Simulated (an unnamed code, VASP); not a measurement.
**TiO2 (partly crystallised TiO2): VASP beside the unnamed code**

Aim: how closely do two programs agree when they are given the same cell, functional and k mesh? Of the first pair: The structure shown is the start of the unnamed-code relaxation below; VASP solves that cell, so the two are compared at the walk's first step.

Method: plane waves, with VASP 6.6.1 beside it; PBE, in the unnamed code.

## 1. Set-up

The cell holds 72 atoms: 24 Ti and 48 O. Its edges and angles: a = 9.643 Å, b = 9.643 Å, c = 9.643 Å, α = 90.0°, β = 90.0°, γ = 90.0°. As first built, before any earlier steps moved the atoms or strained the cell (in the runner's words): 72 atoms (24 Ti, 48 O) placed at random at 3.55 g/cm^3, melted at 5000 K for 10 ps at fixed volume with the Morse and Coulomb pair potential with partial charges (Pedone, Malavasi, Menziani, Cormack and Segre, J. Phys. Chem. B 110, 11780 (2006)). Quenched from 5000 K to 300 K at 50 K/ps and fixed volume, held 5 ps, then minimised at fixed cell.

## 2. The unnamed code: relaxation, PBE

The unnamed code runs on its default PAW (the set named soft_2) files.

The two programs are compared at the cell with which this relaxation starts, whose forces are those of its first step.

input.yaml

```yaml
crystal:
  lattice:
    - [9.6426, 0.0, 0.0]
    - [0.0, 9.6426, 0.0]
    - [0.0, 0.0, 9.6426]
  atoms:
    - { symbol: Ti, position: [0.24178, 0.75492, 0.95526] }
    - { symbol: Ti, position: [0.79872, 0.60382, 0.54665] }
    - { symbol: Ti, position: [0.57553, 0.81911, 0.00201] }
    - { symbol: Ti, position: [0.84193, 0.13595, 0.17774] }
    - { symbol: Ti, position: [0.57861, 0.37885, 0.09181] }
    - { symbol: Ti, position: [0.96884, 0.41243, 0.96295] }
    - { symbol: Ti, position: [0.07909, 0.1005, 0.64862] }
    - { symbol: Ti, position: [0.40543, 0.01077, 0.63913] }
    - { symbol: Ti, position: [0.79601, 0.05313, 0.4993] }
    - { symbol: Ti, position: [0.0389, 0.35636, 0.40445] }
    - { symbol: Ti, position: [0.53472, 0.28589, 0.40804] }
    - { symbol: Ti, position: [0.11484, 0.66227, 0.63412] }
    - { symbol: Ti, position: [0.28863, 0.55685, 0.22912] }
    - { symbol: Ti, position: [0.8663, 0.69697, 0.12482] }
    - { symbol: Ti, position: [0.49579, 0.73286, 0.46322] }
    - { symbol: Ti, position: [0.78004, 0.31995, 0.68072] }
    - { symbol: Ti, position: [0.29419, 0.32051, 0.94291] }
    - { symbol: Ti, position: [0.30217, 0.3565, 0.61384] }
    - { symbol: Ti, position: [0.34208, 0.05844, 0.1844] }
    - { symbol: Ti, position: [0.53838, 0.57556, 0.78768] }
    - { symbol: Ti, position: [0.59782, 0.11257, 0.91706] }
    - { symbol: Ti, position: [0.07849, 0.86871, 0.35541] }
    - { symbol: Ti, position: [0.83109, 0.85481, 0.80475] }
    - { symbol: Ti, position: [0.07461, 0.06798, 0.9768] }
    - { symbol: O, position: [0.45626, 0.66436, 0.63681] }
    - { symbol: O, position: [0.92406, 0.70093, 0.64723] }
    - { symbol: O, position: [0.96585, 0.00596, 0.12296] }
    - { symbol: O, position: [0.98413, 0.98492, 0.47515] }
    - { symbol: O, position: [0.67688, 0.69538, 0.45426] }
    - { symbol: O, position: [0.2055, 0.93279, 0.97506] }
    - { symbol: O, position: [0.41494, 0.41286, 0.47194] }
    - { symbol: O, position: [0.89967, 0.41691, 0.79377] }
    - { symbol: O, position: [0.89168, 0.51494, 0.0932] }
    - { symbol: O, position: [0.61946, 0.3878, 0.27272] }
    - { symbol: O, position: [0.69449, 0.20982, 0.08167] }
    - { symbol: O, position: [0.15008, 0.74187, 0.47338] }
    - { symbol: O, position: [0.40461, 0.66793, 0.31932] }
    - { symbol: O, position: [0.22625, 0.17496, 0.07673] }
    - { symbol: O, position: [0.15052, 0.43756, 0.96058] }
    - { symbol: O, position: [0.21971, 0.96224, 0.28282] }
    - { symbol: O, position: [0.22371, 0.98338, 0.6378] }
    - { symbol: O, position: [0.66879, 0.72871, 0.81716] }
    - { symbol: O, position: [0.3915, 0.44374, 0.11644] }
    - { symbol: O, position: [0.16641, 0.488, 0.61134] }
    - { symbol: O, position: [0.68533, 0.21629, 0.79533] }
    - { symbol: O, position: [0.47654, 0.91276, 0.50248] }
    - { symbol: O, position: [0.95975, 0.22876, 0.00019] }
    - { symbol: O, position: [0.18427, 0.20909, 0.80049] }
    - { symbol: O, position: [0.70893, 0.95821, 0.94295] }
    - { symbol: O, position: [0.68025, 0.22292, 0.51003] }
    - { symbol: O, position: [0.20365, 0.68039, 0.11788] }
    - { symbol: O, position: [0.7547, 0.04215, 0.31869] }
    - { symbol: O, position: [0.4824, 0.00126, 0.80599] }
    - { symbol: O, position: [0.15855, 0.45236, 0.30504] }
    - { symbol: O, position: [0.47462, 0.95541, 0.09482] }
    - { symbol: O, position: [0.17712, 0.70928, 0.79448] }
    - { symbol: O, position: [0.98714, 0.00263, 0.80798] }
    - { symbol: O, position: [0.95084, 0.7581, 0.27561] }
    - { symbol: O, position: [0.76241, 0.94335, 0.64528] }
    - { symbol: O, position: [0.68143, 0.48602, 0.64948] }
    - { symbol: O, position: [0.38303, 0.42186, 0.78283] }
    - { symbol: O, position: [0.68451, 0.73224, 0.12014] }
    - { symbol: O, position: [0.91573, 0.75978, 0.95196] }
    - { symbol: O, position: [0.61067, 0.48151, 0.94135] }
    - { symbol: O, position: [0.93996, 0.24498, 0.29566] }
    - { symbol: O, position: [0.15125, 0.24398, 0.51701] }
    - { symbol: O, position: [0.43788, 0.17294, 0.29518] }
    - { symbol: O, position: [0.90594, 0.46817, 0.48035] }
    - { symbol: O, position: [0.41322, 0.19326, 0.6036] }
    - { symbol: O, position: [0.46232, 0.23351, 0.97491] }
    - { symbol: O, position: [0.91137, 0.19396, 0.61697] }
    - { symbol: O, position: [0.42822, 0.71494, 0.93981] }
kpoints:
  mp_grid: { grid: [1, 1, 1] }
hamiltonian:
  xc: pbe
scf:
  occupations: { method: fermi_dirac, width: 0.025 }
output:
  forces: true
relax:
  f_tol: 0.04
  max_steps: 250
  cell: {}
```

The run is started by

```
$ dft run input.yaml --threads 4 --pin off --max-ram 8192MiB --backend cpu --events-out ev --progress --plain --runs-dir out
```

Numbers of over 12 decimals in the logs are rounded to 6 here.

The program printed:

```text
Engine: dft, x86_64-unknown-linux-gnu
Pseudopotentials: kind: paw
Pseudopotential: Ti, paw, valence charge 12, recommended cutoff 420 eV (normal), Ti.paw
Pseudopotential: O, paw, valence charge 6, recommended cutoff 420 eV (normal), O.paw
Functional definition: PBE
  parameter kappa = 0.804
  parameter beta = 0.066725
  exchange = pbe_x(kappa = kappa, mu = beta*pi^2/3)
  correlation = pbe_c(beta = beta)
Crystal: 72 atoms, lattice volume = 896.566 Å³
Basis set: ecut = 420 eV, 17461 PW (Γ), exchange–correlation on 144×144×144 points (8 copies of the dense FFT grid, shifted against one another)
Bands: 360, of which v1, the nominal top of the filled ones, is band 288 counted from 1 (287 counted from 0)
Symmetry: 1 space group operations
Space group: P1 (ITA 1), of the structure as read, at distance tolerance 9.6e-5 Å
k-points: 1
Non-local potential: Ti, projectors of the file, l = 0: 3, l = 1: 2, l = 2: 3, l = 3: 1
Non-local potential: O, projectors of the file, l = 0: 2, l = 1: 2, l = 2: 1
PAW form: soft (Blöchl's): semilocal exchange-correlation on the pseudo side does not see the compensation charge
PAW one-centre angular grid: Ti, 590 points (default); XC on 64 Gauss nodes
PAW one-centre angular grid: O, 110 points (default); XC on 64 Gauss nodes
Initial density: superposition of atomic densities (neutral atoms: chi_scale 0, normalization atom), corrected by the library's trained network
Initial wavefunctions: pseudopotential atomic-orbital guess
Functional: x = pbe(κ = 0.804, μ = 0.219515), c = pbe(β = 0.066725)
SCF iter   1: F=—  HF=-87318.797563 eV  |F-HF|=—  |Δ(HF+E_count)|=         —  Δρ=4.34e-3  dr2=1.30e-1  ethr=1.77e-3  ⟨swp⟩=4.0  Hψ=1315  notcnv=0  defer=38
preconditioner: auto → Resta (q_TF=auto, 2.534 Å⁻¹)  ε∞=7.0  [insulator: Δε(μ)=2.349 eV  Ē_g=9.905 eV  σ=0.025 eV  W_gap=1.00  n_scr=250 (ndim 8)  ℏωp=24.3 eV  f_vac=0.091  D(μ)=0.00/eV (n_scr^D=0)  ε∞_Penn≈7.0]
SCF iter   2: F=—  HF=-87318.788130 eV  |F-HF|=—  |Δ(HF+E_count)|=   9.43e-3  Δρ=2.17e-3  dr2=2.47e-2  ethr=2.26e-5  ⟨swp⟩=3.0  Hψ=611  notcnv=0  defer=67
SCF iter   3: F=—  HF=-87318.790807 eV  |F-HF|=—  |Δ(HF+E_count)|=   2.68e-3  Δρ=1.05e-3  dr2=9.59e-3  ethr=4.29e-6  ⟨swp⟩=2.0  Hψ=442  notcnv=0  defer=67
SCF iter   4: F=—  HF=-87318.791317 eV  |F-HF|=—  |Δ(HF+E_count)|=   5.10e-4  Δρ=3.51e-4  dr2=1.55e-3  ethr=1.66e-6  ⟨swp⟩=2.0  Hψ=437  notcnv=0  defer=67
SCF iter   5: F=—  HF=-87318.791349 eV  |F-HF|=—  |Δ(HF+E_count)|=   3.23e-5  Δρ=1.79e-4  dr2=3.67e-4  ethr=2.70e-7  ⟨swp⟩=2.0  Hψ=450  notcnv=0  defer=67
SCF iter   6: F=—  HF=-87318.791349 eV  |F-HF|=—  |Δ(HF+E_count)|=   1.21e-7  Δρ=1.10e-4  dr2=1.16e-4  ethr=6.36e-8  ⟨swp⟩=2.0  Hψ=450  notcnv=0  defer=67
SCF iter   7: F=—  HF=-87318.791375 eV  |F-HF|=—  |Δ(HF+E_count)|=   2.57e-5  Δρ=3.80e-5  dr2=1.52e-5  ethr=2.01e-8  ⟨swp⟩=2.0  Hψ=440  notcnv=0  defer=67
SCF iter   8: F=—  HF=-87318.792936 eV  |F-HF|=—  |Δ(HF+E_count)|=   1.56e-3  Δρ=2.40e-5  dr2=5.43e-6  ethr=2.64e-9  ⟨swp⟩=2.0  Hψ=647  notcnv=0  defer=67
SCF iter   9: F=—  HF=-87318.792938 eV  |F-HF|=—  |Δ(HF+E_count)|=   1.72e-6  Δρ=1.07e-5  dr2=1.12e-6  ethr=9.42e-10  ⟨swp⟩=2.0  Hψ=581  notcnv=0  defer=67
SCF iter  10: F=—  HF=-87318.792939 eV  |F-HF|=—  |Δ(HF+E_count)|=   3.64e-7  Δρ=4.50e-6  dr2=2.24e-7  ethr=1.94e-10  ⟨swp⟩=2.0  Hψ=449  notcnv=0  defer=67
SCF iter  11: F=-87318.792939 eV  HF=-87318.792939 eV  |F-HF|=1.01e-8  |Δ(HF+E_count)|=   9.65e-8  Δρ=2.28e-6  dr2=5.83e-8  ethr=1.74e-11  ⟨swp⟩=4.0  Hψ=1010  notcnv=0
SCF 1 converged in 11 iterations: F = -87318.792939 eV  dr2 = 5.83e-8
  greatest PAW one-centre occupation: 0.999 electrons in one spin orbital (limit 2), on the Ti atom at site 20 (counted from 0), in its partial waves of l = 0
relax step   1: F+E_penalty+E_count = -87318.79293864 eV  Δ(F+E_penalty+E_count) = +0.000e0 eV  max|allowed force component| = 2.306e0 eV/Å  Δτ_max = 0.0000 Å  P = +8.968 GPa  Ω = 896.566 Å³  (11 SCF iters, dr2 threshold 1.00e-7 eV, accepted)
Crystal: 72 atoms, lattice volume = 921.517 Å³
Basis set: ecut = 420 eV, 17987 PW (Γ), exchange–correlation on 144×144×144 points (8 copies of the dense FFT grid, shifted against one another)
Initial density: handed on by an earlier stage of this run
Initial wavefunctions: those handed on with the density
iter 1 solved again at ethr=1.74e-4 eV; its pass at ethr=3.10e-3 eV (dr2=1.00e0 eV) is discarded
SCF iter   1: F=—  HF=-87321.698871 eV  |F-HF|=—  |Δ(HF+E_count)|=         —  Δρ=1.29e-2  dr2=1.01e0  ethr=1.74e-4  ⟨swp⟩=7.0  Hψ=1606  notcnv=0  defer=3
preconditioner: auto → Resta (q_TF=auto, 2.523 Å⁻¹)  ε∞=7.1  [insulator: Δε(μ)=2.440 eV  Ē_g=9.710 eV  σ=0.025 eV  W_gap=1.00  n_scr=250 (ndim 8)  ℏωp=24.0 eV  f_vac=0.115  D(μ)=0.00/eV (n_scr^D=0)  ε∞_Penn≈7.1]
SCF iter   2: F=—  HF=-87321.571683 eV  |F-HF|=—  |Δ(HF+E_count)|=   1.27e-1  Δρ=6.37e-3  dr2=2.38e-1  ethr=1.74e-4  ⟨swp⟩=7.0  Hψ=686  notcnv=0
[...]
atom  31  O     -0.00995634    -0.00290066     0.00955909
  atom  32  O      0.00606179     0.00768777     0.00154173
  atom  33  O     -0.00668867     0.00921294     0.00418123
  atom  34  O      0.00109563     0.00172488     0.00199916
  atom  35  O     -0.00520473    -0.00478919    -0.00266576
  atom  36  O      0.00038659     0.00467733    -0.00753525
  atom  37  O      0.00802262     0.01072828     0.00708338
  atom  38  O      0.00204202    -0.00338880     0.00303269
  atom  39  O      0.00265258     0.00378706     0.00180809
  atom  40  O      0.00073872    -0.00059686     0.00678368
  atom  41  O      0.01872622    -0.01249241    -0.00525117
  atom  42  O      0.00040251     0.00214507     0.00054889
  atom  43  O     -0.00362691     0.00647021     0.00326085
  atom  44  O     -0.00183697     0.00221913     0.00440284
  atom  45  O     -0.00128366    -0.00080848    -0.00144409
  atom  46  O      0.00143489    -0.00326058    -0.00315441
  atom  47  O     -0.00069242     0.00385157    -0.00244686
  atom  48  O      0.00149686     0.00021180     0.00201435
  atom  49  O      0.00022394     0.00027817     0.00250641
  atom  50  O      0.00328810    -0.00578514    -0.00338571
  atom  51  O     -0.00033670     0.00577055     0.00421585
  atom  52  O     -0.00385456    -0.00541778     0.01366681
  atom  53  O     -0.00809574    -0.00399418    -0.00976319
  atom  54  O      0.01352282     0.00994533    -0.01206479
[...]
atom  65  O      0.00042368    -0.00273955     0.00007064
  atom  66  O      0.00053243    -0.00380571     0.00723559
  atom  67  O     -0.00715385    -0.01329213    -0.01105577
  atom  68  O     -0.00070327     0.00737065     0.00302722
  atom  69  O      0.00203960    -0.00495207     0.00106477
  atom  70  O      0.00493643    -0.00289676    -0.00404898
  atom  71  O      0.00399281    -0.00240838     0.00045929
  atom  72  O     -0.00069709     0.00353608     0.00147224
  max |Σ_I F_I| component: 7.25e-6 eV/Å
--- Stress (GPa, compression-positive) ---
        0.003467      -0.015515       0.000261
       -0.015515      -0.005650      -0.000344
        0.000261      -0.000344       0.003463
  P = ⅓ Tr σ = 0.0004 GPa (0.004 kbar)
--- Relaxed structure (14 steps of the walk, 14 accepted, 3 SCFs on fresh bases) ---
  F+E_penalty+E_count = -87323.41428292 eV   max|allowed force component| = 3.127e-2 eV/Å   (the final SCF, on the basis selected at the relaxed cell)
  cell:  # Å, volume = 909.7466 Å³
    - [9.895822, -0.327433, -0.075478]
    - [-0.327433, 9.815884, -0.055894]
    - [-0.075478, -0.055894, 9.376948]
  atoms:
    - { symbol: Ti, position: [0.252969, 0.763642, 0.945342] }
    - { symbol: Ti, position: [0.777968, 0.606428, 0.548191] }
    - { symbol: Ti, position: [0.587851, 0.825233, -0.00216792] }
    - { symbol: Ti, position: [0.845025, 0.138398, 0.179030] }
    - { symbol: Ti, position: [0.567216, 0.363161, 0.098369] }
    - { symbol: Ti, position: [0.975066, 0.410034, 0.973073] }
    - { symbol: Ti, position: [0.094712, 0.098109, 0.650990] }
    - { symbol: Ti, position: [0.411261, 0.010057, 0.626457] }
    - { symbol: Ti, position: [0.814391, 0.079297, 0.489252] }
    - { symbol: Ti, position: [0.044599, 0.354232, 0.440453] }
    - { symbol: Ti, position: [0.530719, 0.281626, 0.412602] }
    - { symbol: Ti, position: [0.069689, 0.626913, 0.634201] }
    - { symbol: Ti, position: [0.267039, 0.539416, 0.199466] }
    - { symbol: Ti, position: [0.866675, 0.704122, 0.111849] }
    - { symbol: Ti, position: [0.485233, 0.716745, 0.463434] }
    - { symbol: Ti, position: [0.792461, 0.331324, 0.677232] }
    - { symbol: Ti, position: [0.290513, 0.317274, 0.940913] }
    - { symbol: Ti, position: [0.308695, 0.349613, 0.612160] }
    - { symbol: Ti, position: [0.339540, 0.050159, 0.159243] }
    - { symbol: Ti, position: [0.536248, 0.579923, 0.803156] }
    - { symbol: Ti, position: [0.601376, 0.114323, 0.915807] }
    - { symbol: Ti, position: [0.084544, 0.870826, 0.374302] }
    - { symbol: Ti, position: [0.823509, 0.866059, 0.793907] }
    - { symbol: Ti, position: [0.070562, 0.066826, 0.986505] }
    - { symbol: O, position: [0.454209, 0.648837, 0.637763] }
    - { symbol: O, position: [0.894632, 0.719644, 0.659372] }
    - { symbol: O, position: [0.972556, 0.0074218, 0.133279] }
    - { symbol: O, position: [0.997783, 0.997821, 0.483443] }
    - { symbol: O, position: [0.665044, 0.690007, 0.432741] }
    - { symbol: O, position: [0.217478, 0.941281, 0.981801] }
    - { symbol: O, position: [0.413801, 0.413688, 0.472020] }
    - { symbol: O, position: [0.920947, 0.437585, 0.790563] }
    - { symbol: O, position: [0.890793, 0.521039, 0.094990] }
    - { symbol: O, position: [0.616468, 0.400271, 0.284019] }
    - { symbol: O, position: [0.689668, 0.208460, 0.087424] }
    - { symbol: O, position: [0.135115, 0.736728, 0.496586] }
    - { symbol: O, position: [0.375191, 0.645444, 0.316500] }
    - { symbol: O, position: [0.218182, 0.177501, 0.079557] }
    - { symbol: O, position: [0.158419, 0.437388, 0.988914] }
    - { symbol: O, position: [0.234082, 0.952487, 0.281851] }
    - { symbol: O, position: [0.228130, 0.979902, 0.638336] }
    - { symbol: O, position: [0.664588, 0.737826, 0.819753] }
    - { symbol: O, position: [0.384505, 0.425114, 0.110077] }
    - { symbol: O, position: [0.156954, 0.466756, 0.596722] }
    - { symbol: O, position: [0.699257, 0.226369, 0.798947] }
    - { symbol: O, position: [0.471080, 0.900014, 0.486658] }
    - { symbol: O, position: [0.953573, 0.227191, 0.00969393] }
    - { symbol: O, position: [0.192556, 0.217857, 0.792476] }
[...]
- { symbol: O, position: [0.924808, 0.242599, 0.321237] }
    - { symbol: O, position: [0.171156, 0.229799, 0.505513] }
    - { symbol: O, position: [0.444350, 0.170259, 0.278779] }
    - { symbol: O, position: [0.910028, 0.491303, 0.501346] }
    - { symbol: O, position: [0.429436, 0.191455, 0.587877] }
    - { symbol: O, position: [0.459083, 0.220934, 0.975232] }
    - { symbol: O, position: [0.931818, 0.221559, 0.607147] }
    - { symbol: O, position: [0.432030, 0.701714, 0.931349] }
```

Run time: 1.9 min. Hardware: 4 threads of Intel Xeon at 2.60GHz (Ice Lake), shared host; peak memory 1.3 GiB.

In the SCF lines HF is the Harris–Foulkes energy and dr2 the Hartree energy of the density residual, in eV; the loop may stop once dr2 is under the threshold and the program's other checks hold. Hψ counts applications of the Hamiltonian.

(Continued in part 2 of 2.)

[Lines on the potential files, build, host, timing and source positions are cut from VASP's logs without a mark.]

[Logs are printed without paths, hosts, clocks, repeated set-up lines and the standing remarks that a program may print on its own settings, such as how far it seeks lower states.]

[Hosts, paths, dates, database ids (printed as entryN), source tags and the programs' standing remarks are cut or masked in the printed files.]

[VASP runs that did not converge can be left out without a line of their own.]
